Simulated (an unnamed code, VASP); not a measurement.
# BaSrZr2O6 in two plane-wave programs, part 2 of 2

Aim: how closely do two programs agree when they are given the same cell, functional and k mesh? The cell is taken from a series of runs on this material, whose earlier steps may have relaxed, scaled, displaced or heated it; both programs get it as it stands.

VASP 6.6.1 and the unnamed code.

So far. Step 2 (VASP: single point, HSE06): The k-mesh is coarse for exact exchange; levels may shift by about 0.1 eV on a finer one. Harder data sets than Ba_sv exist (the GW ones), and pressures, volumes and forces can shift noticeably with them.

## 3. The unnamed code: single point, HSE06

Level of this step: the unnamed code beside VASP: Kohn-Sham DFT, plane waves, HSE06 (unnamed code).

The unnamed code runs on its PAW soft_1 files.

The same cell, functional and mesh now go to the unnamed code, which takes its cutoff from its data sets.

input.yaml

```yaml
crystal:
  lattice:
    - [4.0480958112, -4.2334878, 0.0]
    - [4.0480958112, 4.2334878, 0.0]
    - [0.0, 0.0, 4.22790775]
  atoms:
    - { symbol: Ba, position: [0.0, 0.0, 0.5] }
    - { symbol: Sr, position: [0.5, 0.5, 0.5] }
    - { symbol: Zr, position: [0.5, 0.0, 0.0] }
    - { symbol: Zr, position: [0.0, 0.5, 0.0] }
    - { symbol: O, position: [0.5, 0.0, 0.5] }
    - { symbol: O, position: [0.0, 0.5, 0.5] }
    - { symbol: O, position: [0.2939346664, 0.2939346664, 0.0] }
    - { symbol: O, position: [0.7060653336, 0.7060653336, 0.0] }
    - { symbol: O, position: [0.2086828432, 0.7913171568, 0.0] }
    - { symbol: O, position: [0.7913171568, 0.2086828432, 0.0] }
kpoints:
  mp_grid: { grid: [2, 2, 4] }
  band_path:
    path:
      - [0.0, 0.0, 0.0]
      - [-0.5, 0.5, 0.0]
      - [0.0, 0.0, 0.5]
      - [0.49802901, 0.49802901, 0.5]
      - [-0.49802901, 0.50197099, 0.5]
    npoints: 1
hamiltonian:
  xc: hse06
  pseudopotentials: { kind: paw, paw: { folder: soft_1 } }
scf:
  occupations: { method: fixed }
  n_extra_bands: 7
output:
  eigenvalues: true
```

The run is started by

```
$ dft run input.yaml --threads 2 --pin off --max-ram 92160MiB --backend cuda --events-out ev --progress --plain --runs-dir out --devices 1 --max-vram 13GiB
```

Numbers of over 12 decimals in the logs are rounded to 6 here.

Output:

```text
scf.n_extra_bands = 7 over 40 filled bands (N_el = 80.0): the run solves 47 bands
GPUs: using 1 of 1 available (devices: 1).
Engine: dft, x86_64-unknown-linux-gnu
Pseudopotentials: kind: paw
Pseudopotential: Ba, paw, valence charge 10, recommended cutoff 420 eV (normal), soft_1/Ba.paw
Pseudopotential: Sr, paw, valence charge 10, recommended cutoff 420 eV (normal), soft_1/Sr.paw
Pseudopotential: Zr, paw, valence charge 12, recommended cutoff 420 eV (normal), soft_1/Zr.paw
Pseudopotential: O, paw, valence charge 6, recommended cutoff 420 eV (normal), soft_1/O.paw
Functional definition: HSE06
  parameter a = 0.25
  parameter omega = 0.11/bohr
  exchange = pbe_x - a*pbe_x_sr(omega) + a*exact_x_sr(omega)
  correlation = pbe_c
davidson cushion auto → on  (no smearing: the cushion is to keep the highest requested band from converging to the state above it; pin scf.eigensolver.cushion to override)
device memory: the entry about to start is reckoned to put 1.5 GiB on a device that reports 48.2 GiB free (of which the cap on the GPU budget leaves the run 13.0 GiB)
GPU FFT provider: cuFFT
GPU libraries: cuBLAS 13.8.2, cuFFT 12.4.0, cuSOLVER 12.3.4
Crystal: 10 atoms, lattice volume = 144.912 Å³
Basis set: ecut = 420 eV, 2829 PW (Γ)
Bands: 47, of which v1, the nominal top of the filled ones, is band 40 counted from 1 (39 counted from 0)
Symmetry: 8 space group operations
Space group: Cmmm (ITA 65), of the structure as read, at distance tolerance 5.3e-5 Å
k-points: 9 of 16
Non-local potential: Ba, projectors of the file, l = 0: 3, l = 1: 2, l = 2: 2, l = 3: 2
Non-local potential: Sr, projectors of the file, l = 0: 3, l = 1: 2, l = 2: 2
Non-local potential: Zr, projectors of the file, l = 0: 3, l = 1: 2, l = 2: 2, l = 3: 1
Non-local potential: O, projectors of the file, l = 0: 2, l = 1: 2, l = 2: 1
PAW form: soft (Blöchl's): semilocal exchange-correlation on the pseudo side does not see the compensation charge
PAW frozen core: Ba, regenerated for the run's functional, and the local potential with it (the file was generated under x = pbe(κ = 0.804, μ = 0.219515), c = pbe(β = 0.066725))
PAW frozen core: Sr, regenerated for the run's functional, and the local potential with it (the file was generated under x = pbe(κ = 0.804, μ = 0.219515), c = pbe(β = 0.066725))
PAW frozen core: Zr, regenerated for the run's functional, and the local potential with it (the file was generated under x = pbe(κ = 0.804, μ = 0.219515), c = pbe(β = 0.066725))
PAW frozen core: O, regenerated for the run's functional, and the local potential with it (the file was generated under x = pbe(κ = 0.804, μ = 0.219515), c = pbe(β = 0.066725))
PAW one-centre angular grid: Ba, 194 points (default); XC on 64 Gauss nodes
PAW one-centre angular grid: Sr, 110 points (default); XC on 64 Gauss nodes
PAW one-centre angular grid: Zr, 590 points (default); XC on 64 Gauss nodes
PAW one-centre angular grid: O, 110 points (default); XC on 96 Gauss nodes
Initial density: superposition of atomic densities (chi_scale 0.1, normalization cell, long waves kept (reshape's long-wave potential 0.00 eV rms))
Initial wavefunctions: pseudopotential atomic-orbital guess
GPU buffer pool allocated for 48000 grid points (all kernels)
GPU transforms: local potential and band sums: pruned to the plane-wave sphere, on 40×40×30
Functional: x = pbe(κ = 0.804, μ = 0.219515), c = pbe(β = 0.066725), warm-up for x = pbe(κ = 0.804, μ = 0.219515) + 0.25 (exact − pbe) at short range (hse, ω = 0.207870 Å⁻¹), c = pbe(β = 0.066725); HSE06 as pw.x's `hse` composes it (authors' and Libxc's form: `xc: wpbeh`)
SCF iter   1: F=—  HF=-21283.870690 eV  |F-HF|=—  |Δ(HF+E_count)|=         —  Δρ=4.72e-2  dr2=2.55e0  ethr=1.00e-1  ⟨swp⟩=5.3  Hψ=1305  notcnv=0
preconditioner: auto → none  [insulator: Δε(μ)=2.771 eV  Ē_g=15.254 eV  n_scr=38 (ndim 8)  ℏωp=26.2 eV  f_vac=0.000]
SCF iter   2: F=—  HF=-21283.913828 eV  |F-HF|=—  |Δ(HF+E_count)|=   4.31e-2  Δρ=2.32e-2  dr2=7.35e-1  ethr=3.19e-3  ⟨swp⟩=5.6  Hψ=1274  notcnv=0  defer=1
SCF iter   3: F=—  HF=-21284.033987 eV  |F-HF|=—  |Δ(HF+E_count)|=   1.20e-1  Δρ=2.09e-2  dr2=4.50e-1  ethr=9.19e-4  ⟨swp⟩=4.9  Hψ=1228  notcnv=0  defer=3
iter 4 solved again at ethr=2.94e-5 eV; its pass at ethr=5.62e-4 eV (dr2=2.36e-2 eV) is discarded
SCF iter   4: F=—  HF=-21283.987237 eV  |F-HF|=—  |Δ(HF+E_count)|=   4.67e-2  Δρ=4.70e-3  dr2=2.46e-2  ethr=2.94e-5  ⟨swp⟩=4.2  Hψ=2132  notcnv=0  defer=2
SCF iter   5: F=—  HF=-21283.989492 eV  |F-HF|=—  |Δ(HF+E_count)|=   2.25e-3  Δρ=1.84e-3  dr2=4.43e-3  ethr=2.94e-5  ⟨swp⟩=4.6  Hψ=1107  notcnv=0  defer=1
SCF iter   6: F=—  HF=-21283.990396 eV  |F-HF|=—  |Δ(HF+E_count)|=   9.03e-4  Δρ=1.01e-3  dr2=1.21e-3  ethr=5.53e-6  ⟨swp⟩=5.0  Hψ=1260  notcnv=0
SCF iter   7: F=-21283.990208 eV  HF=-21283.990215 eV  |F-HF|=6.20e-6  |Δ(HF+E_count)|=   1.81e-4  Δρ=2.09e-4  dr2=3.88e-5  ethr=1.51e-6  ⟨swp⟩=4.0  Hψ=1059  notcnv=0
SCF 1 stopped early in 7 iterations: F = -21283.990208 eV  dr2 = 3.88e-5
  greatest PAW one-centre occupation: 0.998 electrons in one spin orbital (limit 2), on the Zr atom at site 3 (counted from 0), in its partial waves of l = 0
device memory: the entry about to start is reckoned to put 2.2 GiB on a device that reports 48.6 GiB free (of which the cap on the GPU budget leaves the run 13.0 GiB)
GPU FFT provider: cuFFT
GPU libraries: cuBLAS 13.8.2, cuFFT 12.4.0, cuSOLVER 12.3.4
Initial density: handed on by an earlier stage of this run
Initial wavefunctions: those handed on with the density
GPU buffer pool allocated for 48000 grid points (all kernels)
GPU transforms: local potential and band sums: pruned to the plane-wave sphere, on 40×40×30
Functional: x = pbe(κ = 0.804, μ = 0.219515) + 0.25 (exact − pbe) at short range (hse, ω = 0.207870 Å⁻¹), c = pbe(β = 0.066725); HSE06 as pw.x's `hse` composes it (authors' and Libxc's form: `xc: wpbeh`)
Exchange kernel: α = 0.2500, screened, ω = 0.2079 Å⁻¹, Wigner–Seitz truncation, v(0) = 992.8540 eV·Å³, q-mesh 2×2×4, nearest image of the exchange supercell L = 11.71 Å, pair-density grid 30×30×24, without the augmentation charges, whose exchange is taken in its separable form by FFT convolution over the k-point mesh (sized by the pseudopotential files, 40×40×30 at the most), smooth part of the exact exchange by density-matrix convolution in up to 2.13 GiB of GPU memory as planned if the GPU has room (build and FFT work areas not counted)
Frozen-core exchange: fock
SCF iter   1: F=—  HF=-21295.341126 eV  |F-HF|=—  |Δ(HF+E_count)|=         —  Δρ=1.06e-2  dr2=2.65e-1  ethr=4.85e-7  ⟨swp⟩=8.8  Hψ=2572  notcnv=0
preconditioner: auto → none  [insulator: Δε(μ)=4.957 eV  Ē_g=14.378 eV  n_scr=38 (ndim 8)  ℏωp=23.9 eV  f_vac=0.001]
SCF iter   2: F=—  HF=-21295.259343 eV  |F-HF|=—  |Δ(HF+E_count)|=   8.18e-2  Δρ=5.70e-3  dr2=3.07e-2  ethr=4.85e-7  ⟨swp⟩=7.2  Hψ=2248  notcnv=0
SCF iter   3: F=—  HF=-21295.293113 eV  |F-HF|=—  |Δ(HF+E_count)|=   3.38e-2  Δρ=2.53e-3  dr2=1.04e-2  ethr=4.85e-7  ⟨swp⟩=5.2  Hψ=1776  notcnv=0
SCF iter   4: F=—  HF=-21295.289364 eV  |F-HF|=—  |Δ(HF+E_count)|=   3.75e-3  Δρ=7.97e-4  dr2=7.29e-4  ethr=4.85e-7  ⟨swp⟩=4.1  Hψ=1498  notcnv=0
SCF iter   5: F=—  HF=-21295.291557 eV  |F-HF|=—  |Δ(HF+E_count)|=   2.19e-3  Δρ=7.73e-4  dr2=8.19e-4  ethr=4.85e-7  ⟨swp⟩=4.2  Hψ=1300  notcnv=0
SCF iter   6: F=—  HF=-21295.291351 eV  |F-HF|=—  |Δ(HF+E_count)|=   2.06e-4  Δρ=2.70e-4  dr2=1.05e-4  ethr=4.85e-7  ⟨swp⟩=4.0  Hψ=1253  notcnv=0
SCF iter   7: F=-21295.291325 eV  HF=-21295.291333 eV  |F-HF|=8.30e-6  |Δ(HF+E_count)|=   1.81e-5  Δρ=9.16e-5  dr2=2.54e-5  ethr=1.12e-7  ⟨swp⟩=3.7  Hψ=1127  notcnv=0
SCF 2 stopped early in 7 iterations: F = -21295.291325 eV  dr2 = 2.54e-5
  greatest PAW one-centre occupation: 1.000 electrons in one spin orbital (limit 2), on the Zr atom at site 3 (counted from 0), in its partial waves of l = 0
hybrid outer 1: dexx = +4.568e-2 eV, tail = 7.26e-5 eV
GPU FFT provider: cuFFT
GPU libraries: cuBLAS 13.8.2, cuFFT 12.4.0, cuSOLVER 12.3.4
GPU buffer pool allocated for 48000 grid points (all kernels)
GPU transforms: local potential and band sums: pruned to the plane-wave sphere, on 40×40×30
Exchange kernel: α = 0.2500, screened, ω = 0.2079 Å⁻¹, Wigner–Seitz truncation, v(0) = 992.8540 eV·Å³, q-mesh 2×2×4, nearest image of the exchange supercell L = 11.71 Å, pair-density grid 30×30×24, without the augmentation charges, whose exchange is taken in its separable form by FFT convolution over the k-point mesh (sized by the pseudopotential files, 40×40×30 at the most), smooth part of the exact exchange by density-matrix convolution in up to 2.13 GiB of GPU memory as planned if the GPU has room (build and FFT work areas not counted)
Frozen-core exchange: fock
SCF iter   1: F=—  HF=-21295.290921 eV  |F-HF|=—  |Δ(HF+E_count)|=         —  Δρ=4.98e-5  dr2=2.66e-6  ethr=4.54e-7  ⟨swp⟩=3.4  Hψ=996  notcnv=0
preconditioner: auto → none  [insulator: Δε(μ)=4.653 eV  Ē_g=14.189 eV  n_scr=38 (ndim 8)  ℏωp=23.9 eV  f_vac=0.002]
SCF iter   2: F=—  HF=-21295.290921 eV  |F-HF|=—  |Δ(HF+E_count)|=   3.76e-7  Δρ=2.61e-5  dr2=5.20e-7  ethr=3.04e-9  ⟨swp⟩=4.9  Hψ=1474  notcnv=0
SCF iter   3: F=—  HF=-21295.290923 eV  |F-HF|=—  |Δ(HF+E_count)|=   1.59e-6  Δρ=1.81e-5  dr2=3.98e-7  ethr=4.87e-10  ⟨swp⟩=5.9  Hψ=1372  notcnv=0  defer=2
iter 4 solved again at ethr=4.31e-12 eV; its pass at ethr=4.87e-10 eV (dr2=3.45e-9 eV) is discarded
SCF iter   4: F=-21295.290923 eV  HF=-21295.290923 eV  |F-HF|=3.08e-9  |Δ(HF+E_count)|=   1.04e-7  Δρ=1.75e-6  dr2=5.62e-9  ethr=4.31e-12  ⟨swp⟩=4.4  Hψ=2374  notcnv=0  defer=1
SCF 3 converged in 4 iterations: F = -21295.290923 eV  dr2 = 5.62e-9
hybrid outer 2: dexx = +1.763e-6 eV, tail = 2.43e-8 eV, Δε = 3.34e-3 eV (about 6.73e-5 eV left of the loop's levels)
the search or the solves at the SCF's close seem to have found levels that the self-consistency loop had missed (the run counts 1). By its estimate they hold under 1e-12 electrons; where the run keeps them, the occupations were computed again with them
device memory: the entry about to start is reckoned to put 0.8 GiB on a device that reports 41.4 GiB free (of which the cap on the GPU budget leaves the run 13.0 GiB)
NSCF: frozen V_eff on 5 k-points
hybrid SCF converged: 2 outer / 11 inner (+7 warm-up), last move |dexx| = 1.76e-6 eV, tail = 2.43e-8 eV
Stability not checked: this state was not tested for a lower state beside it, because the functional holds exact exchange (a hybrid, or Hartree-Fock), whose exchange loop this test does not read (fock_operator; see scf.lower_state_search)
Free energy (F): -21295.290923 eV
Frozen-core exchange: fock
Harris-Foulkes:  -21295.290923 eV  (|F-HF|=3.08e-9)
Internal energy: -21295.290923 eV  (E = F + TS)
E sigma→0 (E₀):  -21295.290923 eV
Fermi energy:    8.293957 eV
--- Per-component energies (eV) ---
  E_band       = -413.965533
  E_kinetic    = 2046.722623
  E_local      = -4164.607722  (includes V_loc(G=0)·N_el)
  E_nonlocal   = 772.034585
  E_hartree    = 1408.864172
  E_xc         = -897.746560
  E_vxc        = -962.543470  (∫ρ·V_xc dr)
  E_exx        = -222.835648  (= α·E_x^exact, valence–valence)
  E_paw        = -14798.275113  (= ΣΔE_a)
  E_vpaw       = -477.634119  (= ΣTr[D̂ρ^β])
  E_aug_tail   = 0.004519  (compensation charges beyond the density's cutoff)
  E_ewald      = -5437.983362
  E_core_change = -1.468415  (= ΣΔE_core)
  E_smearing   = -0.000000  (= −TS)
  E_closure    = -0.000000  (closes the sum)
  Σ components = -21295.290923   (vs F -21295.290923, Δ=0.00e0)
--- Band table (eV; the first three rows and the last of 9) ---
  k-point 0: bands = [... 36 lower, 7.8412, 7.9743, 8.0276, 8.0377, 12.9463, 13.0440, 13.3829, 14.7181, ... 3 higher]
  k-point 1: bands = [... 36 lower, 7.7469, 7.8587, 7.9491, 8.0154, 13.5369, 14.1349, 14.1921, 15.3996, ... 3 higher]
  k-point 2: bands = [... 36 lower, 7.8689, 8.1551, 8.2455, 8.2940, 13.7162, 15.5458, 15.5785, 15.9370, ... 3 higher]
  k-point 8: bands = [... 36 lower, 7.3398, 7.4092, 8.1309, 8.1535, 15.1797, 15.5093, 15.5511, 15.6279, ... 3 higher]
```

Wall time 29 s (1 × NVIDIA H100 80GB HBM3 (shared by up to 6 runs) with 2 threads of AMD EPYC 7R13 (Zen 3), shared host); peak memory 1.3 GiB.

## 4. Comparison

Known differences besides the potentials themselves: exact exchange at q = 0 is treated differently, which shows on coarse meshes; VASP keeps PBE cores, the unnamed code makes them for the functional; fixed occupations in the unnamed code, narrow Gaussian smearing in VASP; the cutoff is 420 eV in the unnamed code and 520 eV in VASP; VASP takes a coarser grid for exact exchange (PRECFOCK = Fast). Total energies have different zeros and are not compared.

The two programs side by side:

```csv
quantity,unnamed code,VASP,difference
gap on the k mesh (eV),4.652,4.622,+0.031
```

A gap on the mesh is an upper bound, since the band edges may lie between its points.

## 5. Results

```json
{
  "difference in gap on the k mesh (single point, HSE06)": "0.031 eV"
}
```

In words: The difference in gap on the k mesh is 0.031 eV (single point, HSE06), within the 0.08 eV picked in this series as the mark of a large difference. Such differences can come from data sets, numerical settings and the points named under the comparisons, not from the functional's error against experiment.

[Lines on the potential files, build, host, timing and source positions are cut from VASP's logs without a mark.]

[Logs are printed without paths, hosts, clocks, repeated set-up lines and the standing remarks that a program may print on its own settings, such as how far it seeks lower states.]

[Hosts, paths, dates, database ids (printed as entryN), source tags and the programs' standing remarks are cut or masked in the printed files.]

[VASP runs that did not converge can be left out without a line of their own.]
